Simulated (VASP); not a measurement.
# VS2: X-ray absorption with a core hole, part 2 of 3

What does the core hole do to the absorption edge in VS2? The cell has space group P-3m1, a computed entry that need not be the common form of this compound. The start is a computed cell from the Materials Project.

VASP 6.6.1, plane waves and PAW; the level of theory is named at each step.

Still holding for the runs below: The magnetic state follows from one typed start and may not be the lowest. The k-mesh is coarse for a metal.

So far: Set-up; Supercell without a hole.

### Step 3. K edge, Wyckoff site S d, full hole, excited electron kept

This step: supercell core-hole method, LDA, full hole, excited electron kept, spin-polarised from an antiferromagnetic start; plane waves and PAW (S, V_sv, S) (VASP 6.6.1).

One core electron of the first atom, a species of its own in POSCAR, is moved to the lowest empty state, so the cell stays neutral. NBANDS covers the range above the edge.

The input, INCAR:

```
SYSTEM = VS2
PREC = Accurate
ENCUT = 400
EDIFF = 1E-06
NELM = 100
ISMEAR = 0
SIGMA = 0.05
LREAL = .FALSE.
ALGO = Normal
GGA = CA
NBANDS = 176
ISPIN = 2
MAGMOM = 0 2 2 -2 -2 0 0 0 0 0 0 0
LASPH = .TRUE.
LMAXMIX = 4
LWAVE = .FALSE.
LCHARG = .FALSE.
KPAR = 4
ICORELEVEL = 2
CLNT = 1
CLN = 1
CLL = 0
CLZ = 1
CH_LSPEC = .TRUE.
CH_NEDOS = 1500
CH_SIGMA = 1
```

The input, POSCAR:

```
VS2
1.0
    3.2696652274      5.6632262978      0.0000000000
    6.5393304550      0.0000000000      0.0000000000
   -3.2696652275      0.0000000000     -5.9330717700
S V S
1 4 7
Direct
    0.3333333334      0.7136449983      0.7606233300
    0.0000000000      0.0000000000      0.0000000000
    0.5000000000      0.0000000000      0.0000000000
    0.5000000000      0.5000000000      0.0000000000
    0.0000000000      0.5000000000      0.0000000000
    0.8333333334      0.7136449983      0.7606233300
    0.8333333334      0.2136449983      0.7606233300
    0.3333333334      0.2136449983      0.7606233300
    0.1666666667      0.7863550017      0.2393766700
    0.6666666666      0.7863550017      0.2393766700
    0.6666666666      0.2863550017      0.2393766700
    0.1666666667      0.2863550017      0.2393766700
```

The input, KPOINTS:

```
Automatic mesh
0
Gamma
4 4 3
0 0 0
```

PAW data sets: S, V_sv and S (PBE family, release 64).

Run with:

```sh
> mpirun -np 8 vasp_std
```

Output:

```text
[banner, memory and clock lines left out]
running    8 mpi-ranks, on    1 nodes
 distrk:  each k-point on    2 cores,    4 groups
 distr:  one band on    1 cores,    2 groups

 POSCAR found type information on POSCAR S V S
 POSCAR found :  3 types and      12 ions
|                                                                             |
|           W    W    AA    RRRRR   N    N  II  N    N   GGGG   !!!           |
|           W    W   A  A   R    R  NN   N  II  NN   N  G    G  !!!           |
|           W    W  A    A  R    R  N N  N  II  N N  N  G       !!!           |
|           W WW W  AAAAAA  RRRRR   N  N N  II  N  N N  G  GGG   !            |
|           WW  WW  A    A  R   R   N   NN  II  N   NN  G    G                |
|           W    W  A    A  R    R  N    N  II  N    N   GGGG   !!!           |
|                                                                             |
|     For optimal performance we recommend to set                             |
|       NCORE = 2 up to number-of-cores-per-socket                            |
|     NCORE specifies how many cores store one orbital (NPAR=cpu/NCORE).      |
|     This setting can greatly improve the performance of VASP for DFT.       |
|     The default, NCORE=1 might be grossly inefficient on modern             |
|     multi-core architectures or massively parallel machines. Do your        |
|     Unfortunately you need to use the default for GW and RPA                |
|     calculations (for HF NCORE is supported but not extensively tested      |
|     yet).                                                                   |
|                                                                             |

 [... a notice as in an earlier step ...]

 LDA part: xc-table for (Slater(with rela. corr.)+CA(PZ))
 , standard interpolation
 [... a notice as in an earlier step ...]

 POSCAR, INCAR and KPOINTS ok, starting setup
 FFT: planning ... GRIDC
 FFT: planning ... GRID_SOFT
 FFT: planning ... GRID
 WAVECAR not read
 entering main loop
       N       E                     dE             d eps       ncg     rms          rms(c)
DAV:   1     0.103795834113E+04    0.10380E+04   -0.34862E+04 18536   0.459E+02
DAV:   2    -0.252774390665E+02   -0.10632E+04   -0.98752E+03 20112   0.187E+02
DAV:   3    -0.985634638333E+02   -0.73286E+02   -0.70949E+02 21328   0.552E+01
DAV:   4    -0.995294846996E+02   -0.96602E+00   -0.96454E+00 20632   0.647E+00
DAV:   5    -0.995373036603E+02   -0.78190E-02   -0.78185E-02 21280   0.586E-01    0.301E+02
DAV:   6    -0.971205188097E+02    0.24168E+01   -0.29610E+01 21568   0.252E+01    0.787E+01
DAV:   7    -0.166941687001E+03   -0.69821E+02   -0.27663E+02 21776   0.678E+01    0.522E+01
DAV:   8    -0.952363801861E+02    0.71705E+02   -0.10968E+01 20952   0.185E+01    0.361E+01
DAV:   9    -0.858986762231E+02    0.93377E+01   -0.59497E+00 21520   0.557E+00    0.386E+01
DAV:  10    -0.831346376463E+02    0.27640E+01   -0.11208E+00 22072   0.204E+00    0.351E+01
DAV:  11    -0.820845032649E+02    0.10501E+01   -0.17041E-01 21824   0.111E+00    0.320E+01
DAV:  12    -0.789470333842E+02    0.31375E+01   -0.92610E-01 20688   0.364E+00    0.201E+01
DAV:  13    -0.780992034763E+02    0.84783E+00   -0.34789E+00 21152   0.726E+00    0.116E+01
DAV:  14    -0.775169822439E+02    0.58222E+00   -0.57908E-01 20272   0.214E+00    0.753E+00
DAV:  15    -0.774002260907E+02    0.11676E+00   -0.30064E-01 21424   0.108E+00    0.620E+00
DAV:  16    -0.772549268754E+02    0.14530E+00   -0.38330E-01 21200   0.143E+00    0.215E+00
DAV:  17    -0.772600332476E+02   -0.51064E-02   -0.48674E-02 21592   0.507E-01    0.129E+00
DAV:  18    -0.772629254782E+02   -0.28922E-02   -0.87876E-03 20688   0.195E-01    0.119E+00
DAV:  19    -0.772563736144E+02    0.65519E-02   -0.64587E-03 21200   0.222E-01    0.535E-01
DAV:  20    -0.772557098471E+02    0.66377E-03   -0.19897E-03 22864   0.963E-02    0.354E-01
DAV:  21    -0.772556838153E+02    0.26032E-04   -0.99760E-04 20864   0.554E-02    0.256E-01
DAV:  22    -0.772555775696E+02    0.10625E-03   -0.63982E-04 21432   0.617E-02    0.119E-01
DAV:  23    -0.772557251598E+02   -0.14759E-03   -0.78664E-04 21344   0.487E-02    0.897E-02
DAV:  24    -0.772557405220E+02   -0.15362E-04   -0.19445E-04 21048   0.204E-02    0.842E-02
DAV:  25    -0.772557023268E+02    0.38195E-04   -0.24006E-05 20976   0.157E-02    0.494E-02
DAV:  26    -0.772556897401E+02    0.12587E-04   -0.16259E-05 21792   0.135E-02    0.143E-02
DAV:  27    -0.772556901189E+02   -0.37884E-06   -0.26431E-06 17784   0.359E-03
   1 F= -.77255690E+02 E0= -.77252047E+02  d E =-.728566E-02  mag=    -1.6322
 Starting Core_Hole_Spec
 Ending Core_Hole_Spec
```

The job ended after 5.4 min (8 MPI ranks of AMD EPYC 9R45, shared host; peak memory 4.2 GiB; 42 min of CPU time).

From OUTCAR (step 3):

```text
The static configuration has the point symmetry C_1h.

 Found     26 irreducible k-points:

   k-points           NKPTS =     26   k-points in BZ     NKDIM =     26   number of bands    NBANDS=    176

   NELECT =     101.0000    total number of electrons

 the core state eigenenergies are
   1-  1s  -2594.1423  2s   -239.3227  2p   -189.8375
   2-  1s  -5353.9949  2s   -592.4027  2p   -492.9046
   3-  1s  -5353.9899  2s   -592.3972  2p   -492.8991
   4-  1s  -5353.9906  2s   -592.3978  2p   -492.8997
   5-  1s  -5353.9928  2s   -592.4399  2p   -492.9384
   6-  1s  -2393.8045  2s   -199.9342  2p   -144.7013
   7-  1s  -2393.8079  2s   -199.9373  2p   -144.7045
   8-  1s  -2393.8070  2s   -199.9363  2p   -144.7035
   9-  1s  -2393.8161  2s   -199.9387  2p   -144.7065
  10-  1s  -2393.8261  2s   -199.9448  2p   -144.7131
  11-  1s  -2393.8654  2s   -199.9735  2p   -144.7427
  12-  1s  -2393.8183  2s   -199.9403  2p   -144.7082

 E-fermi :   5.4348

 spin component 1
 k-point     1 :       0.0000    0.0000    0.0000
  band No.  band energies     occupation
    ...
     49       5.0404      1.00000
     50       5.3190      0.99947
     51       5.3218      0.99930
     52       5.3973      0.85574
     53       5.4025      0.81944
     54       5.6237      0.00000
     55       6.2761      0.00000
     56       6.2775      0.00000
     57       6.2835      0.00000
     58       6.7603      0.00000
    ...

 k-point     2 :       0.2500    0.0000    0.0000
  band No.  band energies     occupation
    ...
     47       4.5465      1.00000
     48       4.6859      1.00000
     49       5.0960      1.00000
     50       5.2828      0.99999
     51       5.3625      0.97956
     52       5.4538      0.29509
     53       6.0250      0.00000
     54       6.0410      0.00000
     55       6.3023      0.00000
     56       6.3280      0.00000
    ...

 k-point     3 :       0.5000    0.0000    0.0000
  band No.  band energies     occupation
    ...
     46       4.0486      1.00000
     47       4.0850      1.00000
     48       4.3010      1.00000
     49       5.2048      1.00000
     50       5.2806      0.99999
     51       5.8682      0.00000
     52       5.9750      0.00000
     53       6.0076      0.00000
     54       6.0723      0.00000
     55       6.2403      0.00000
    ...

 k-point     4 :      -0.0000    0.2500   -0.0000
  band No.  band energies     occupation
    ...
     46       3.9669      1.00000
     47       4.4143      1.00000
     48       4.5213      1.00000
     49       5.0207      1.00000
     50       5.2897      0.99998
     51       5.5178      0.00941
     52       5.6005      0.00000
     53       6.0130      0.00000
     54       6.1108      0.00000
     55       6.2983      0.00000
    ...

  Total      -12.8022753    -12.8024168     -6.3528122      0.0083943      0.0167675     -0.0107966
  in kB      -93.3514228    -93.3524548    -46.3233330      0.0612094      0.1222652     -0.0787267
  external PRESSURE =     -77.6757369 kB  Pullay stress =       0.0000000 kB

 POSITION                                       TOTAL-FORCE (eV/Angst)
 -----------------------------------------------------------------------------------
      3.26967      1.88774     -4.51283        -0.004247     -0.003944      0.184377
      0.00000      0.00000      0.00000         0.009806     -0.866067     -0.265668
      1.63483      2.83161      0.00000         0.749116      0.439245     -0.246927
      4.90450      2.83161      0.00000        -0.747920      0.448181     -0.232106
      3.26967      0.00000      0.00000        -0.007666     -0.007125      0.038305
      4.90450      4.71936     -4.51283         0.064710     -0.037206     -0.275579
      1.63483      4.71936     -4.51283        -0.067735     -0.035947     -0.287033
     -0.00000      1.88774     -4.51283        -0.001983      0.079461     -0.290251
      4.90450      0.94387     -1.42024         0.099843      0.023713      0.296326
      6.53933      3.77548     -1.42024         0.002469     -0.085376      0.291367
      3.26967      3.77548     -1.42024        -0.000293      0.019688      0.478135
      1.63483      0.94387     -1.42024        -0.096101      0.025376      0.309054
 -----------------------------------------------------------------------------------
    total drift:                                0.000009     -0.000020     -0.000054

  FREE ENERGIE OF THE ION-ELECTRON SYSTEM (eV)
  ---------------------------------------------------
  free  energy   TOTEN  =       -77.2556901189 eV

  energy  without entropy=      -77.2484044561  energy(sigma->0) =      -77.25204729

[... 7 parts as in an earlier step ...]

[... 8 further parts left out ...]
```

This step gave:

```
free energy (TOTEN)                               : -77.2557 eV
energy at zero smearing                           : -77.2520 eV
Fermi energy                                      : 5.435 eV
pressure                                          : -7.768 GPa
moment of the cell, from the last line of the log : -1.632 μB
```

Smoothed further by a Gaussian, to a width of roughly 2 to 2.4 eV in all; heights scale with one over the cell volume; the energy axis is the program's own, and the fall at its high end is where NBANDS ends. Table of imaginary dielectric function times 10^5 by photon energy; read off at these points:

```
photon energy (eV)       xx       yy       zz
            2407.0   1.6e-5   1.6e-5   9.3e-6
            2408.0   6.7e-4   6.6e-4   3.7e-4
            2409.0   0.0123   0.0121  0.00654
            2410.0   0.0952   0.0942   0.0510
            2411.0    0.321    0.318    0.183
            2412.0    0.525    0.522    0.343
            2413.0    0.588    0.589    0.467
            2413.8    0.558    0.561    0.511
            2414.0    0.528    0.530    0.500
            2415.0    0.273    0.273    0.311
            2416.0   0.0826   0.0828    0.134
            2417.0   0.0909   0.0911    0.190
            2418.0    0.229    0.225    0.400
            2419.0    0.428    0.425    0.592
            2420.0    0.584    0.587    0.651
            2421.0    0.635    0.638    0.615
            2421.2    0.636    0.639    0.604
            2422.0    0.624    0.627    0.558
            2423.0    0.584    0.586    0.485
            2424.0    0.518    0.513    0.383
            2425.0    0.435    0.431    0.310
            2426.0    0.367    0.365    0.306
            2427.0    0.324    0.321    0.343
            2428.0    0.307    0.313    0.376
            2429.0    0.338    0.337    0.399
            2430.0    0.366    0.368    0.392
            2431.0    0.382    0.390    0.393
            2432.0    0.408    0.404    0.426
            2433.0    0.440    0.435    0.423
            2434.0    0.461    0.463    0.393
            2435.0    0.439    0.437    0.371
            2436.0    0.383    0.382    0.343
            2437.0    0.324    0.328    0.321
            2438.0    0.309    0.308    0.313
            2439.0    0.328    0.324    0.304
            2440.0    0.339    0.338    0.281
            2441.0    0.302    0.309    0.252
            2442.0    0.199    0.208    0.200
            2443.0   0.0879   0.0929    0.108
            2444.0   0.0229   0.0244   0.0322
            2445.0  0.00302  0.00323  0.00461
            2446.0   1.8e-4   2.0e-4   2.9e-4
            2447.0   4.5e-6   5.3e-6   8.3e-6
```

The smoothed xx curve reaches a tenth of its top at about 2410 eV.

(Part 2 of 3 ends here.)

[Lines on the potential files, build, host, timing and source positions are cut from VASP's logs without a mark.]

[Logs are printed without paths, hosts, clocks, repeated set-up lines and the standing remarks that a program may print on its own settings, such as how far it seeks lower states.]

[Hosts, paths, dates, database ids (printed as entryN), source tags and the programs' standing remarks are cut or masked in the printed files.]
